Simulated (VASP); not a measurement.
**RPA total energies of CaS (Oldhamite)**

Wanted: where the RPA puts the energy minimum of CaS (Oldhamite). The scan starts from a database cell, scaled to the smallest volume of the series. The cell is of the rock-salt type, one of the forms listed for this formula. The start is a cell from a database of measured crystal structures.

Program: VASP 6.6.1. Level of theory: PBE; plane waves and PAW (Ca_sv_GW, S_GW), in the first sound run; inputs show where later runs differ. Results are calculated unless marked as measured.

The database entry behind the starting cell differs from later determinations by our own check (0.1 to 0.3 % short, probably kX units), so it need not match the best structure at ambient conditions.

**1. The starting structure**

The structure is cubic, space group Fm-3m (No. 225). Conventional cell: a = 5.570 Å, b = 5.570 Å, c = 5.570 Å, α = 90.00°, β = 90.00°, γ = 90.00°. Ca has 6 S at 2.78 Å nearest. Nearest to S lie 6 Ca at 2.78 Å. Farther neighbours and most contacts between anions are not listed.

As a file:

```cif
data_structure
_symmetry_space_group_name_H-M 'Fm-3m'
_symmetry_Int_Tables_number 225
_cell_length_a 5.5699
_cell_length_b 5.5699
_cell_length_c 5.5699
_cell_angle_alpha 90.000
_cell_angle_beta 90.000
_cell_angle_gamma 90.000
_cell_volume 172.80
loop_
_atom_site_label
_atom_site_type_symbol
_atom_site_symmetry_multiplicity
_atom_site_Wyckoff_symbol
_atom_site_fract_x
_atom_site_fract_y
_atom_site_fract_z
_atom_site_occupancy
Ca1 Ca 4 a 0.00000 0.00000 0.00000 1
S1 S 4 b 0.50000 0.00000 0.00000 1
```

**2. Orbitals, volume ratio 0.94**

RPA gives no stress here, so the energy is scanned over volumes, at one cutoff and mesh. Volumes are given as ratios to a reference cell, and this first cell is that cell scaled to 0.94. Each point starts from PBE orbitals, tightly converged.

INCAR reads:

```
SYSTEM = CaS
PREC = Accurate
ENCUT = 380
EDIFF = 1E-08
NELM = 100
ISMEAR = 0
SIGMA = 0.05
LREAL = .FALSE.
ALGO = Normal
GGA = PE
NBANDS = 14
LORBIT = 11
LWAVE = .TRUE.
LCHARG = .FALSE.
KPAR = 8
```

POSCAR reads:

```
CaS
1.0
    0.0000000000      2.7849633071      2.7849633071
    2.7849633071      0.0000000000      2.7849633071
    2.7849633071      2.7849633071      0.0000000000
Ca S
1 1
Direct
    0.0000000000      0.0000000000      0.0000000000
    0.5000000000      0.5000000000      0.5000000000
```

KPOINTS reads:

```
Automatic mesh
0
Gamma
4 4 4
0 0 0
```

PAW data sets: Ca_sv_GW and S_GW (PBE family, release 64).

Launch:

```
> mpirun -np 8 vasp_std
```

Output:

```text
[banner, memory and clock lines left out]
running    8 mpi-ranks, on    1 nodes
 distrk:  each k-point on    1 cores,    8 groups
 distr:  one band on    1 cores,    1 groups

 POSCAR found type information on POSCAR CaS
 POSCAR found :  2 types and       2 ions
|                                                                             |
|           W    W    AA    RRRRR   N    N  II  N    N   GGGG   !!!           |
|           W    W   A  A   R    R  NN   N  II  NN   N  G    G  !!!           |
|           W    W  A    A  R    R  N N  N  II  N N  N  G       !!!           |
|           W WW W  AAAAAA  RRRRR   N  N N  II  N  N N  G  GGG   !            |
|           WW  WW  A    A  R   R   N   NN  II  N   NN  G    G                |
|           W    W  A    A  R    R  N    N  II  N    N   GGGG   !!!           |
|                                                                             |
|     For optimal performance we recommend to set                             |
|       NCORE = 2 up to number-of-cores-per-socket                            |
|     NCORE specifies how many cores store one orbital (NPAR=cpu/NCORE).      |
|     This setting can greatly improve the performance of VASP for DFT.       |
|     The default, NCORE=1 might be grossly inefficient on modern             |
|     multi-core architectures or massively parallel machines. Do your        |
|     Unfortunately you need to use the default for GW and RPA                |
|     calculations (for HF NCORE is supported but not extensively tested      |
|     yet).                                                                   |
|                                                                             |

 LDA part: xc-table for (Slater+PW92), standard interpolation
 POSCAR, INCAR and KPOINTS ok, starting setup
 FFT: planning ... GRIDC
 FFT: planning ... GRID_SOFT
 FFT: planning ... GRID
 WAVECAR not read
 entering main loop
       N       E                     dE             d eps       ncg     rms          rms(c)
DAV:   1     0.108641152026E+03    0.10864E+03   -0.59711E+03   224   0.862E+02
DAV:   2    -0.107034174454E+02   -0.11934E+03   -0.10834E+03   340   0.345E+02
DAV:   3    -0.168598173076E+02   -0.61564E+01   -0.61165E+01   368   0.821E+01
DAV:   4    -0.170153256207E+02   -0.15551E+00   -0.15539E+00   330   0.942E+00
DAV:   5    -0.170188709158E+02   -0.35453E-02   -0.35448E-02   318   0.129E+00    0.108E+01
DAV:   6    -0.154257468743E+02    0.15931E+01   -0.25344E+00   362   0.146E+01    0.930E+00
DAV:   7    -0.152555149737E+02    0.17023E+00   -0.65616E-01   386   0.660E+00    0.481E+00
DAV:   8    -0.152484527986E+02    0.70622E-02   -0.69330E-02   290   0.228E+00    0.476E-01
DAV:   9    -0.152465233757E+02    0.19294E-02   -0.16752E-02   372   0.126E+00    0.170E-01
DAV:  10    -0.152457989937E+02    0.72438E-03   -0.25918E-03   362   0.595E-01    0.179E-01
DAV:  11    -0.152458478968E+02   -0.48903E-04   -0.23982E-04   364   0.122E-01    0.787E-02
DAV:  12    -0.152458287842E+02    0.19113E-04   -0.13775E-04   346   0.985E-02    0.443E-02
DAV:  13    -0.152458250356E+02    0.37486E-05   -0.17564E-05   358   0.349E-02    0.349E-03
DAV:  14    -0.152458250924E+02   -0.56776E-07   -0.53473E-07   296   0.640E-03    0.415E-03
DAV:  15    -0.152458250432E+02    0.49233E-07   -0.39557E-08   308   0.219E-03    0.863E-04
DAV:  16    -0.152458250309E+02    0.12302E-07   -0.26046E-09   166   0.831E-04    0.830E-04
DAV:  17    -0.152458250357E+02   -0.48460E-08   -0.89823E-10   166   0.385E-04
   1 F= -.15245825E+02 E0= -.15245825E+02  d E =-.504097E-22
 writing wavefunctions
```

The job ended after 3 s (8 MPI ranks of AMD EPYC 7R43, shared host; peak memory 1.1 GiB).

The logs omit lines about the potential files and the build; timing stands in the text.

OUTCAR, selected parts (step 2):

```text
ion  position               nearest neighbor table
   1  0.000  0.000  0.000-   2 2.78   2 2.78   2 2.78   2 2.78   2 2.78   2 2.78
   2  0.500  0.500  0.500-   1 2.78   1 2.78   1 2.78   1 2.78   1 2.78   1 2.78

  LATTYP: Found a face centered cubic cell.
 ALAT       =     5.5699266142

 Subroutine GETGRP returns: Found 48 space group operations
 (whereof 48 operations were pure point group operations)

The static configuration has the point symmetry O_h .

 Found      8 irreducible k-points:

   k-points           NKPTS =      8   k-points in BZ     NKDIM =      8   number of bands    NBANDS=     14

   dimension x,y,z NGX =    28 NGY =   28 NGZ =   28
   dimension x,y,z NGXF=    56 NGYF=   56 NGZF=   56

   ENCUT  =  380.0 eV  27.93 Ry    5.28 a.u.   6.26  6.26  6.26*2*pi/ulx,y,z

   NELECT =      16.0000    total number of electrons

 k-points in reciprocal lattice and weights: Automatic mesh
   0.00000000  0.00000000  0.00000000       0.016
   0.25000000  0.00000000  0.00000000       0.125
   0.50000000  0.00000000  0.00000000       0.062
   0.25000000  0.25000000  0.00000000       0.094
   0.50000000  0.25000000  0.00000000       0.375
  -0.25000000  0.25000000  0.00000000       0.188
   0.50000000  0.50000000  0.00000000       0.047
  -0.25000000  0.50000000  0.25000000       0.094

 average (electrostatic) potential at core
       1 -93.6147       2 -88.1676

 E-fermi :   5.0379

 k-point     1 :       0.0000    0.0000    0.0000
  band No.  band energies     occupation
    ...
      4     -15.2831      2.00000
      5      -6.8452      2.00000
      6       4.7036      2.00000
      7       4.7036      2.00000
      8       4.7036      2.00000
      9       8.8349      0.00000
     10       8.8349      0.00000
     11       8.8349      0.00000
     12       9.2887      0.00000
     13       9.4837      0.00000
    ...

 k-point     2 :       0.2500    0.0000    0.0000
  band No.  band energies     occupation
    ...
      4     -15.2915      2.00000
      5      -6.3972      2.00000
      6       2.7539      2.00000
      7       3.9478      2.00000
      8       3.9478      2.00000
      9       9.0299      0.00000
     10       9.7150      0.00000
     11       9.7150      0.00000
     12      11.0651      0.00000
     13      11.0651      0.00000
    ...

 k-point     3 :       0.5000    0.0000    0.0000
  band No.  band energies     occupation
    ...
      4     -15.2996      2.00000
      5      -5.8871      2.00000
      6       1.3739      2.00000
      7       3.4084      2.00000
      8       3.4084      2.00000
      9      10.0346      0.00000
     10      10.9805      0.00000
     11      11.0934      0.00000
     12      11.0934      0.00000
     13      13.2767      0.00000
    ...

  Total        1.3027787      1.3027787      1.3027787      0.0000000      0.0000000      0.0000000
  in kB       48.3162048     48.3162048     48.3162048      0.0000000      0.0000000      0.0000000
  external PRESSURE =      48.3162048 kB  Pullay stress =       0.0000000 kB

  energy-cutoff  :      380.00
  volume of cell :       43.20
      direct lattice vectors                 reciprocal lattice vectors
     0.000000000  2.784963307  2.784963307    -0.179535579  0.179535579  0.179535579
     2.784963307  0.000000000  2.784963307     0.179535579 -0.179535579  0.179535579
     2.784963307  2.784963307  0.000000000     0.179535579  0.179535579 -0.179535579

 POSITION                                       TOTAL-FORCE (eV/Angst)
 -----------------------------------------------------------------------------------
      0.00000      0.00000      0.00000         0.000000      0.000000      0.000000
      2.78496      2.78496      2.78496        -0.000000     -0.000000     -0.000000
 -----------------------------------------------------------------------------------
    total drift:                                0.000000      0.000000      0.000000

  FREE ENERGIE OF THE ION-ELECTRON SYSTEM (eV)
  ---------------------------------------------------
  free  energy   TOTEN  =       -15.2458250357 eV

  energy  without entropy=      -15.2458250357  energy(sigma->0) =      -15.24582504

 total charge
# of ion       s       p       d       tot
------------------------------------------
    1        2.221   5.911   0.298   8.430
    2        1.295   2.465   0.006   3.766
--------------------------------------------------
tot          3.516   8.376   0.303  12.195

[... 3 further parts left out ...]
```

The gap is read on the k-mesh alone, so it is an upper bound where the band edges lie off the mesh.

A gap read on the k-mesh alone can miss the band edges.

Numbers from this step:

- free energy (TOTEN): -15.25 eV
- Fermi energy: 5.038 eV
- pressure: 4.832 GPa
- gap on the k-mesh: 2.189 eV
- least direct gap on the k-mesh: 3.046 eV

**3. Exact exchange, volume ratio 0.94**

This step: Hartree-Fock energy on PBE orbitals; plane waves and PAW (Ca_sv_GW, S_GW) (VASP 6.6.1).

The Hartree-Fock energy is evaluated once on these orbitals (ALGO = Eigenval, NELM = 1), without letting them relax. It uses the mesh of the correlation step, and the total energy is their sum.

INCAR reads:

```
SYSTEM = CaS
PREC = Accurate
ENCUT = 380
ISMEAR = 0
SIGMA = 0.05
LREAL = .FALSE.
GGA = PE
NBANDS = 14
ALGO = Eigenval
NELM = 1
LHFCALC = .TRUE.
AEXX = 1
ALDAC = 0
AGGAC = 0
PRECFOCK = Normal
LWAVE = .FALSE.
LCHARG = .FALSE.
```

POSCAR is that of step 2.

KPOINTS is that of step 2.

The run starts from files that an earlier step left in the folder.

Launch:

```
> mpirun -np 8 vasp_std
```

Output:

```text
[banner, memory and clock lines left out]
running    8 mpi-ranks, on    1 nodes
 distrk:  each k-point on    8 cores,    1 groups
 distr:  one band on    1 cores,    8 groups

 POSCAR found type information on POSCAR CaS
 POSCAR found :  2 types and       2 ions
 [... a notice as in an earlier step ...]

 LDA part: xc-table for (Slater+PW92), standard interpolation
|                                                                             |
|           W    W    AA    RRRRR   N    N  II  N    N   GGGG   !!!           |
|           W    W   A  A   R    R  NN   N  II  NN   N  G    G  !!!           |
|           W    W  A    A  R    R  N N  N  II  N N  N  G       !!!           |
|           W WW W  AAAAAA  RRRRR   N  N N  II  N  N N  G  GGG   !            |
|           WW  WW  A    A  R   R   N   NN  II  N   NN  G    G                |
|           W    W  A    A  R    R  N    N  II  N    N   GGGG   !!!           |
|                                                                             |
|     The number of bands has been changed from the values supplied in        |
|     The orbitals not found in the WAVECAR file will be initialized with     |
|     random numbers, which is usually adequate. For correlated               |
|     calculations, however, you should redo the groundstate calculation.     |
|     I found NBANDS = 14. Now, NBANDS = 16.                                  |
|                                                                             |

 found WAVECAR, reading the header
  number of bands has changed, file:    14 present:    16
  trying to continue reading WAVECAR, but it might fail
 POSCAR, INCAR and KPOINTS ok, starting setup
 FFT: planning ... GRIDC
 FFT: planning ... GRID_SOFT
 FFT: planning ... GRID
 reading WAVECAR
 random initialization beyond band           14
 the WAVECAR file was read successfully
 initial charge from wavefunction
 entering main loop
       N       E                     dE             d eps       ncg     rms          rms(c)
EIG:   1    -0.262340604971E+02   -0.26234E+02    0.00000E+00     0   0.000E+00
   1 F= -.26234060E+02 E0= -.26234060E+02  d E =-.468438E-28
```

It took 5.8 s on 8 MPI ranks; peak memory 0.71 GiB; 42 s of CPU time.

From OUTCAR (step 3):

```text
The static configuration has the point symmetry O_h .

 Found      8 irreducible k-points:

   k-points           NKPTS =      8   k-points in BZ     NKDIM =     64   number of bands    NBANDS=     16

   NELECT =      16.0000    total number of electrons

  exchange ACFDT corr.  =         0.00000000  see jH, gK, PRB 81, 115126

 E-fermi :   5.0863

 k-point     1 :       0.0000    0.0000    0.0000
  band No.  band energies     occupation
    ...
      4     -23.2206      2.00000
      5     -14.8460      2.00000
      6       1.7287      2.00000
      7       1.7287      2.00000
      8       1.7287      2.00000
      9      14.9144      0.00000
     10      14.9144      0.00000
     11      14.9144      0.00000
     12      13.9029      0.00000
     13      15.8330      0.00000
    ...

 k-point     2 :       0.2500    0.0000    0.0000
  band No.  band energies     occupation
    ...
      4     -23.2259      2.00000
      5     -14.1799      2.00000
      6      -0.7658      2.00000
      7       0.9173      2.00000
      8       0.9173      2.00000
      9      14.5325      0.00000
     10      16.3119      0.00000
     11      16.3119      0.00000
     12      17.8817      0.00000
     13      17.8817      0.00000
    ...

 POSITION                                       TOTAL-FORCE (eV/Angst)
 -----------------------------------------------------------------------------------
      0.00000      0.00000      0.00000         0.000000      0.000000     -0.000000
      2.78496      2.78496      2.78496        -0.000000     -0.000000      0.000000
 -----------------------------------------------------------------------------------
    total drift:                               -0.000003     -0.000006     -0.000007

  FREE ENERGIE OF THE ION-ELECTRON SYSTEM (eV)
  ---------------------------------------------------
  free  energy   TOTEN  =       -26.2340604971 eV

  energy  without entropy=      -26.2340604971  energy(sigma->0) =      -26.23406050

[... 7 parts as in an earlier step ...]

[... 5 further parts left out ...]
```

The k-mesh is coarse for unscreened exact exchange, which converges slowly with it.

Numbers from this step:

```yaml
free_energy_toten: -26.23 eV
```

The Hartree-Fock energy on these orbitals is -13.1170 eV an atom.

**4. Empty bands, volume ratio 0.94**

This step: PBE; plane waves and PAW (Ca_sv_GW, S_GW) (VASP 6.6.1).

ALGO = Exact makes the empty bands from the converged ground state in one step. LOPTICS writes the k-derivatives of the orbitals (WAVEDER), which give the long-wavelength limit of the screening.

INCAR reads:

```
SYSTEM = CaS
PREC = Accurate
ENCUT = 380
ISMEAR = 0
SIGMA = 0.05
LREAL = .FALSE.
GGA = PE
NBANDS = 736
ALGO = Exact
NELM = 1
LWAVE = .TRUE.
LCHARG = .FALSE.
LOPTICS = .TRUE.
NEDOS = 1000
CSHIFT = 0.1
```

POSCAR is that of step 3.

KPOINTS is that of step 3.

Launch:

```
> mpirun -np 8 vasp_std
```

Output:

```text
[banner, memory and clock lines left out]
running    8 mpi-ranks, on    1 nodes
 distrk:  each k-point on    8 cores,    1 groups
 distr:  one band on    1 cores,    8 groups

 POSCAR found type information on POSCAR CaS
 POSCAR found :  2 types and       2 ions
 [... a notice as in an earlier step ...]

 LDA part: xc-table for (Slater+PW92), standard interpolation
 found WAVECAR, reading the header
  number of bands has changed, file:    14 present:   736
  trying to continue reading WAVECAR, but it might fail
 POSCAR, INCAR and KPOINTS ok, starting setup
 FFT: planning ... GRIDC
 FFT: planning ... GRID_SOFT
 FFT: planning ... GRID
 reading WAVECAR
 random initialization beyond band           14
 the WAVECAR file was read successfully
 initial charge from wavefunction
 entering main loop
       N       E                     dE             d eps       ncg     rms          rms(c)
DIA:   1    -0.152458250430E+02   -0.15246E+02    0.00000E+00     0   0.000E+00
   1 F= -.15245825E+02 E0= -.15245825E+02  d E =-.222814E-46
 writing wavefunctions
 optical routines
 imaginary and real dielectric function
 recalculating local potential from charge density
 direction            1
 direction            2
 direction            3
```

It took 4.8 s on 8 MPI ranks; peak memory 0.87 GiB.

Parts of OUTCAR (step 4):

```text
The static configuration has the point symmetry O_h .

 Found      8 irreducible k-points:

   k-points           NKPTS =      8   k-points in BZ     NKDIM =      8   number of bands    NBANDS=    736

   NELECT =      16.0000    total number of electrons

 E-fermi :   5.2055

 k-point     2 :       0.2500    0.0000    0.0000
  band No.  band energies     occupation
    ...
      4     -15.2915      2.00000
      5      -6.3972      2.00000
      6       2.7540      2.00000
      7       3.9478      2.00000
      8       3.9478      2.00000
      9       9.0299      0.00000
     10       9.7150      0.00000
     11       9.7150      0.00000
     12      11.0651      0.00000
     13      11.0651      0.00000
    ...

 k-point     3 :       0.5000    0.0000    0.0000
  band No.  band energies     occupation
    ...
      4     -15.2996      2.00000
      5      -5.8870      2.00000
      6       1.3739      2.00000
      7       3.4084      2.00000
      8       3.4084      2.00000
      9      10.0346      0.00000
     10      10.9805      0.00000
     11      11.0934      0.00000
     12      11.0934      0.00000
     13      13.2754      0.00000
    ...

  Total        1.3027505      1.3027505      1.3027505     -0.0000000     -0.0000000      0.0000000
  in kB       48.3151588     48.3151588     48.3151588     -0.0000000     -0.0000000      0.0000000
  external PRESSURE =      48.3151588 kB  Pullay stress =       0.0000000 kB

 POSITION                                       TOTAL-FORCE (eV/Angst)
 -----------------------------------------------------------------------------------
      0.00000      0.00000      0.00000         0.000000     -0.000000     -0.000000
      2.78496      2.78496      2.78496        -0.000000      0.000000      0.000000
 -----------------------------------------------------------------------------------
    total drift:                                0.000000      0.000000      0.000000

  FREE ENERGIE OF THE ION-ELECTRON SYSTEM (eV)
  ---------------------------------------------------
  free  energy   TOTEN  =       -15.2458250430 eV

  energy  without entropy=      -15.2458250430  energy(sigma->0) =      -15.24582504

 plasma frequency squared (from intraband transitions) (eV^2)
  --------------------------------------------------------------------------------------
       0.000      -0.000      -0.000
       0.000       0.000      -0.000
       0.000       0.000       0.000

[... 11 parts as in an earlier step ...]

[... 1 further part left out ...]
```

WAVECAR now holds 736 bands for 16 electrons. Its independent-particle dielectric tensor has xx, yy, zz = 6.2, 6.2, 6.2 on this mesh, which isn't tested for convergence in mesh or bands and lacks local fields.

(Continued in part 2 of 5.)

[Lines on the potential files, build, host, timing and source positions are cut from VASP's logs without a mark.]

[Logs are printed without paths, hosts, clocks, repeated set-up lines and the standing remarks that a program may print on its own settings, such as how far it seeks lower states.]

[Hosts, paths, dates, database ids (printed as entryN), source tags and the programs' standing remarks are cut or masked in the printed files.]

[Pressures printed for these runs are not shown converged in the cutoff: they can be off by several GPa and have the wrong sign.]
